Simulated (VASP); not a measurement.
# BaGa2H2 (P-3m1) in VASP: further runs

One crystal, BaGa2H2, is run at these levels: PBEsol; tasks: single point.

All numbers are computed with VASP 6.6.1; they aren't measurements. Logs are shortened: lines on timing, memory, paths and dates and some standing lists are left out, and cuts for length are marked.

### Step 1. The crystal as given

It takes space group P-3m1 (No. 164, trigonal). Conventional cell: a = 4.529 Å, b = 4.529 Å, c = 4.899 Å, α = 90.00°, β = 90.00°, γ = 120.00°. Around Ba (site symmetry -3m) lie 6 H at 2.68 Å. Ga (site symmetry 3m) has 1 H at 1.69 Å as nearest neighbours. Around H (site symmetry 3m) lie 1 Ga at 1.69 Å.

### Step 2. Single point, PBEsol

INCAR reads:

```
SYSTEM = BaGa2H2
ALGO = Normal ; EDIFF = 1E-6
ENCUT = 520 ; GGA = PS
ISIF = 2 ; ISMEAR = 1
LASPH = .TRUE. ; LCHARG = .FALSE.
LREAL = .FALSE. ; LWAVE = .FALSE.
NBANDS = 27 ; NELM = 100
PREC = Accurate ; SIGMA = 0.1
```

KPOINTS reads:

```
k-points
0
G
  6 6 5
  0 0 0
```

POSCAR reads:

```
BaGa2H2
1.0
    4.5286000000      0.0000000000      0.0000000000
   -2.2643000000      3.9218830000      0.0000000000
    0.0000000000      0.0000000000      4.8991000000
Ba Ga H
1 2 2
Direct
    0.0000000000      0.0000000000      0.0000000000
    0.3333333333      0.6666666667      0.4680000000
    0.6666666667      0.3333333333      0.5320000000
    0.3333333333      0.6666666667      0.1232000000
    0.6666666667      0.3333333333      0.8768000000
```

Potentials or basis: VASP PAW PBE potentials, release 64 (Ba_sv, Ga_d, H).

Run with:

```bash
$ cat potpaw_PBE.64/Ba_sv/POTCAR potpaw_PBE.64/Ga_d/POTCAR potpaw_PBE.64/H/POTCAR > POTCAR
$ mpirun -np 1 vasp_std > vasp.out
```

OUTCAR:

```text
SYSTEM = BaGa2H2
   EDIFF = 1E-6
   ENCUT = 520
   GGA = PS
   ISIF = 2
   ISMEAR = 1
   LASPH = .TRUE.
   LREAL = .FALSE.
   NELM = 100
   PREC = Accurate

 ion  position               nearest neighbor table
   1  0.000  0.000  0.000-   4 2.68   5 2.68   5 2.68   4 2.68   5 2.68   4 2.68   2 3.48   3 3.48
                             2 3.48   3 3.48   3 3.48   2 3.48   3 3.69   2 3.69   3 3.69   2 3.69
   2  0.333  0.667  0.468-   4 1.69   3 2.63   3 2.63   3 2.63   1 3.48   1 3.48   1 3.48   1 3.69
                             1 3.69   1 3.69
   3  0.667  0.333  0.532-   5 1.69   2 2.63   2 2.63   2 2.63   1 3.48   1 3.48   1 3.48   1 3.69
                             1 3.69   1 3.69
   4  0.333  0.667  0.123-   2 1.69   1 2.68   1 2.68   1 2.68
   5  0.667  0.333  0.877-   3 1.69   1 2.68   1 2.68   1 2.68

  LATTYP: Found a hexagonal cell.
 ALAT       =     4.5286000000
 C/A-ratio  =     1.0818133640

  Lattice vectors:

 A1 = (   4.5286000000,   0.0000000000,   0.0000000000)
 A2 = (  -2.2643000000,   3.9218830000,   0.0000000000)
 A3 = (   0.0000000000,   0.0000000000,   4.8991000000)

Analysis of symmetry for initial positions (statically):
=====================================================================
 Subroutine PRICEL returns:
 Original cell was already a primitive cell.

 Routine SETGRP: Setting up the symmetry group for a
 hexagonal supercell.

 Subroutine GETGRP returns: Found 12 space group operations
 (whereof 12 operations were pure point group operations)
 out of a pool of 24 trial point group operations.

The static configuration has the point symmetry D_3d.

Analysis of symmetry for dynamics (positions and initial velocities):
=====================================================================
 Subroutine PRICEL returns:
 Original cell was already a primitive cell.

 Routine SETGRP: Setting up the symmetry group for a
 hexagonal supercell.

 Subroutine GETGRP returns: Found 12 space group operations
 (whereof 12 operations were pure point group operations)
 out of a pool of 24 trial point group operations.

The dynamic configuration has the point symmetry D_3d.

 Subroutine INISYM returns: Found 12 space group operations
 (whereof 12 operations are pure point group operations),
 and found     1 'primitive' translations

----------------------------------------------------------------------------------------

                                     Primitive cell

  volume of cell :      87.0111

  direct lattice vectors                    reciprocal lattice vectors
     4.528600000  0.000000000  0.000000000     0.220818796  0.127489780  0.000000000
    -2.264300000  3.921883000  0.000000000     0.000000000  0.254979560  0.000000000
     0.000000000  0.000000000  4.899100000     0.000000000  0.000000000  0.204119124

  length of vectors
     4.528600000  4.528600309  4.899100000     0.254979577  0.254979560  0.204119124

  position of ions in fractional coordinates (direct lattice)
     0.000000000  0.000000000  0.000000000
     0.333333333  0.666666667  0.468000000
     0.666666667  0.333333333  0.532000000
     0.333333333  0.666666667  0.123200000
     0.666666667  0.333333333  0.876800000

  ion indices of the primitive-cell ions
   primitive index   ion index
                 1           1
                 2           2
                 3           3
                 4           4
                 5           5

----------------------------------------------------------------------------------------

 KPOINTS: k-points

Automatic generation of k-mesh.
 Grid dimensions read from file:
 generate k-points for:    6    6    5

 Generating k-lattice:

  Cartesian coordinates                     Fractional coordinates (reciprocal lattice)
     0.036803133  0.021248297  0.000000000     0.166666667  0.000000000  0.000000000
     0.000000000  0.042496593  0.000000000     0.000000000  0.166666667  0.000000000
     0.000000000  0.000000000  0.040823825     0.000000000  0.000000000  0.200000000

  Length of vectors
     0.042496596  0.042496593  0.040823825

  Shift w.r.t. Gamma in fractional coordinates (k-lattice)
     0.000000000  0.000000000  0.000000000

 Subroutine IBZKPT returns following result:
 ===========================================

 Found     27 irreducible k-points:

 Following reciprocal coordinates:
            Coordinates               Weight
  0.000000  0.000000  0.000000      1.000000
  0.166667 -0.000000  0.000000      6.000000
  0.333333  0.000000  0.000000      6.000000
  0.500000  0.000000  0.000000      3.000000
  0.166667  0.166667  0.000000      6.000000
  0.333333  0.166667  0.000000     12.000000
[... 16 lines left out ...]
  0.500000  0.000000  0.400000      6.000000
  0.166667  0.166667  0.400000     12.000000
 [... further k-points ...]
   k-points           NKPTS =     27   k-points in BZ     NKDIM =     27   number of bands    NBANDS=     27
   number of dos      NEDOS =    301   number of ions     NIONS =      5
   total plane-waves  NPLWV =  46656
   dimension x,y,z NGX =    36 NGY =   36 NGZ =   36
   dimension x,y,z NGXF=    72 NGYF=   72 NGZF=   72
   ions per type =               1   2   2
   NGX,Y,Z   is equivalent  to a cutoff of  13.22, 13.22, 12.22 a.u.
   NGXF,Y,Z  is equivalent  to a cutoff of  26.43, 26.43, 24.43 a.u.
 SYSTEM =  BaGa2H2
   PREC   = accura    normal or accurate (medium, high low for compatibility)
   ISTART =      0    job   : 0-new  1-cont  2-samecut
   ICHARG =      2    charge: 1-file 2-atom 10-const
   ISPIN  =      1    spin polarized calculation?
   LNONCOLLINEAR =      F non collinear calculations
   LSORBIT =      F    spin-orbit coupling
   LASPH  =      T    aspherical Exc in radial PAW
   ENCUT  =  520.0 eV  38.22 Ry    6.18 a.u.   8.42  8.42  9.11*2*pi/ulx,y,z
   NELM   =    100;   NELMIN=  2; NELMDL= -5     # of ELM steps
   EDIFF  = 0.1E-05   stopping-criterion for ELM
   LREAL  =      F    real-space projection
   EDIFFG = 0.1E-04   stopping-criterion for IOM
   NSW    =      0    number of steps for IOM
   IBRION =     -1    ionic relax: 0-MD 1-quasi-New 2-CG
   NFREE  =      0    steps in history (QN), initial steepest desc. (CG)
   ISIF   =      2    stress and relaxation
   ISYM   =      2    0-nonsym 1-usesym 2-fastsym
   POTIM  = 0.5000    time-step for ionic-motion
   TEBEG  =    0.0;   TEEND  =   0.0 temperature during run
   PSTRESS=    0.0 pullay stress
   NELECT =      38.0000    total number of electrons
   NUPDOWN=      -1.0000    fix difference up-down
   EMIN   =  10.00;   EMAX   =-10.00  energy-range for DOS
   EFERMI =   0.00;   METHOD = LEGACY
   ISMEAR =     1;   SIGMA  =   0.10  broadening in eV -4-tet -1-fermi 0-gaus
   EFERMI_NEDOS =   21; number of points for ismear=-14 and -15
   IALGO  =     38    algorithm
   IMIX   =      4    mixing-type and parameters
     AMIX     =   0.40;   BMIX     =  1.00
     AMIX_MAG =   1.60;   BMIX_MAG =  1.00
  volume/ion in A,a.u.               =      17.40       117.44
  Fermi-wavevector in a.u.,A,eV,Ry     =   1.242065  2.347163 20.990061  1.542726
  Thomas-Fermi vector in A             =   2.376436
   LORBIT       =      0    0 simple, 1 ext, 2 COOP (PROOUT), +10 PAW based schemes
   GGA     = PS    functional components
   LHFCALC =     F    Hartree Fock is set to
   AEXX    =    0.0000 exact exchange contribution
   IVDW    =     0    specifies the selected vdW correction
   LEPSILON=     F    determine dielectric tensor
   LRPA    =     F    only Hartree local field effects (RPA)
 non-spin polarized calculation
 Methfessel and Paxton  Order N= 1 SIGMA  =   0.10
  energy-cutoff  :      520.00
  volume of cell :       87.01
 maximum number of plane-waves:      2370
 NGX is ok and might be reduce to    36
   NGX = 17   NGY = 17   NGZ = 19

 number of electron      37.9999986 magnetization

 Free energy of the ion-electron system (eV)
  ---------------------------------------------------
  ext. energy  EPLUGINS =         0.00000000
  ---------------------------------------------------
  free energy    TOTEN  =       -17.77924441 eV

  energy without entropy =      -17.77937452  energy(sigma->0) =      -17.77928778

 E-fermi :   3.7725     XC(G=0):  -9.9074

 val. band max:        3.3336755776   @ k =   0.5000   0.0000   0.0000
 cond. band min:       3.7876216016   @ k =   0.0000   0.0000   0.4000
 fundamental gap:      0.4539460240
 Fermi energy:         3.7725475343

 k-point     1 :       0.0000    0.0000    0.0000
  band No.  band energies     occupation
      1     -24.2809      2.00000
      2     -11.1958      2.00000
      3     -11.0755      2.00000
      4     -11.0755      2.00000
      5     -11.0753      2.00000
      6     -11.0753      2.00000
[... 19 lines left out ...]
     26       7.7581      0.00000
     27       7.7821      0.00000

 k-point     2 :       0.1667   -0.0000    0.0000
  band No.  band energies     occupation
      1     -24.2728      2.00000
      2     -11.1944      2.00000
      3     -11.1192      2.00000
      4     -11.1127      2.00000
      5     -11.0666      2.00000
      6     -11.0590      2.00000
[... 19 lines left out ...]
     26       8.2297      0.00000
     27       9.1911      0.00000

 k-point     3 :       0.3333    0.0000    0.0000
  band No.  band energies     occupation
      1     -24.2565      2.00000
      2     -11.1920      2.00000
      3     -11.1659      2.00000
      4     -11.1481      2.00000
      5     -11.0761      2.00000
      6     -11.0501      2.00000
[... 594 lines left out ...]
      1     -24.2439      2.00000
      2     -11.1954      2.00000
      3     -11.1628      2.00000
      4     -11.1596      2.00000
      5     -11.1033      2.00000
      6     -11.0259      2.00000
[... 19 lines left out ...]
     26       9.8636      0.00000
     27      10.1633      0.00000

 k-point    24 :       0.1667    0.1667    0.4000
  band No.  band energies     occupation
      1     -24.2557      2.00000
      2     -11.1846      2.00000
      3     -11.1551      2.00000
      4     -11.1407      2.00000
      5     -11.0817      2.00000
      6     -11.0535      2.00000
[... 19 lines left out ...]
     26       9.0353      0.00000
     27      10.1127      0.00000

 [... further k-points ...]

------------------------ aborting loop because EDIFF is reached ----------------------------------------

  FORCE on cell =-STRESS in cart. coord.  units (eV):
  Direction    XX          YY          ZZ          XY          YZ          ZX
  --------------------------------------------------------------------------------------
  -------------------------------------------------------------------------------------
  Total       -0.7810182     -0.7810184     -0.7966075     -0.0000000      0.0000000      0.0000000
  in kB      -14.3812573    -14.3812599    -14.6683101     -0.0000000      0.0000000      0.0000000
  external PRESSURE =     -14.4769424 kB  Pullay stress =       0.0000000 kB

 VOLUME and BASIS-vectors are now :
 -----------------------------------------------------------------------------
  energy-cutoff  :      520.00
  volume of cell :       87.01
      direct lattice vectors                 reciprocal lattice vectors
     4.528600000  0.000000000  0.000000000     0.220818796  0.127489780  0.000000000
    -2.264300000  3.921883000  0.000000000     0.000000000  0.254979560  0.000000000
     0.000000000  0.000000000  4.899100000     0.000000000  0.000000000  0.204119124

 POSITION                                       TOTAL-FORCE (eV/Angst)
 -----------------------------------------------------------------------------------
      0.00000      0.00000      0.00000        -0.000000      0.000000      0.000000
     -0.00000      2.61459      2.29278         0.000000     -0.000000      0.063629
      2.26430      1.30729      2.60632        -0.000000      0.000000     -0.063629
     -0.00000      2.61459      0.60357        -0.000000     -0.000000      0.004183
      2.26430      1.30729      4.29553         0.000000      0.000000     -0.004183
 -----------------------------------------------------------------------------------
    total drift:                               -0.000000      0.000000      0.000000

  FREE ENERGIE OF THE ION-ELECTRON SYSTEM (eV)
  ---------------------------------------------------
  free  energy   TOTEN  =       -17.7792444143 eV

  energy  without entropy=      -17.7793745195  energy(sigma->0) =      -17.77928778
```

Wall time 55 s (1 thread of AMD EPYC 7R13 (Zen 3), shared host); peak memory 0.22 GiB.

What came out:

* Free energy: -17.7792 eV
* Pressure: -1.4 GPa
* Largest force: 0.064 eV/Å
* Band gap on the k mesh: none (metal or under the smearing width)

Forces in eV/Å, atoms in the order of the input:
```
Ba   0.000  0.000  0.000
Ga   0.000  0.000  0.064
Ga   0.000  0.000 -0.064
H    0.000  0.000  0.004
H    0.000  0.000 -0.004
```

Caveat: the PAW data sets were made with another functional, which shifts forces and pressure a little. The run has no spin-orbit coupling, so splittings on Ba are missing.

### Step 3. Single point, PBEsol

INCAR reads:

```
PREC = Accurate
ENCUT = 520
EDIFF = 1E-6
ISMEAR = 1
SIGMA = 0.1
LREAL = F
LASPH = T
NELM = 100
ALGO = Normal
ISIF = 2
LWAVE = F
LCHARG = F
GGA = PS
NBANDS = 27
```

KPOINTS reads:

```
regular mesh
0
Gamma
  6 6 5
```

POSCAR is that of step 2.

Potentials or basis: VASP PAW PBE potentials, release 64 (Ba_sv, Ga_d, H).

Run with:

```bash
$ cat potpaw_PBE.64/Ba_sv/POTCAR potpaw_PBE.64/Ga_d/POTCAR potpaw_PBE.64/H/POTCAR > POTCAR
$ mpirun -np 1 vasp_std > vasp.out
```

Wall time 55 s (1 thread of AMD EPYC 7R13 (Zen 3), shared host); peak memory 0.21 GiB.

The run converged. Its results:

```yaml
Free_energy: -17.7792 eV
Pressure: -1.4 GPa
Largest_force: 0.064 eV/Å
Band_gap_on_the_k_mesh: none (metal or under the smearing width)
```

Forces on the atoms (eV/Å):
```
Ba   0.000  0.000  0.000
Ga   0.000  0.000  0.064
Ga   0.000  0.000 -0.064
H    0.000  0.000  0.004
H    0.000  0.000 -0.004
```

Levels at points of the mesh, in eV from the Fermi level:
```csv
k point,band 15,band 16,band 17,band 18,band 19,band 20,band 21,band 22,band 23,band 24
"(0.00, 0.00, 0.00)",-9.50,-4.78,-3.49,-0.74,-0.74,0.20,3.35,3.57,3.57,3.67
"(0.50, 0.00, 0.00)",-7.31,-7.06,-3.28,-2.09,-1.01,-0.44,1.62,2.71,2.75,4.39
```

Caveat: the PAW data sets were made with another functional, which shifts forces and pressure a little.
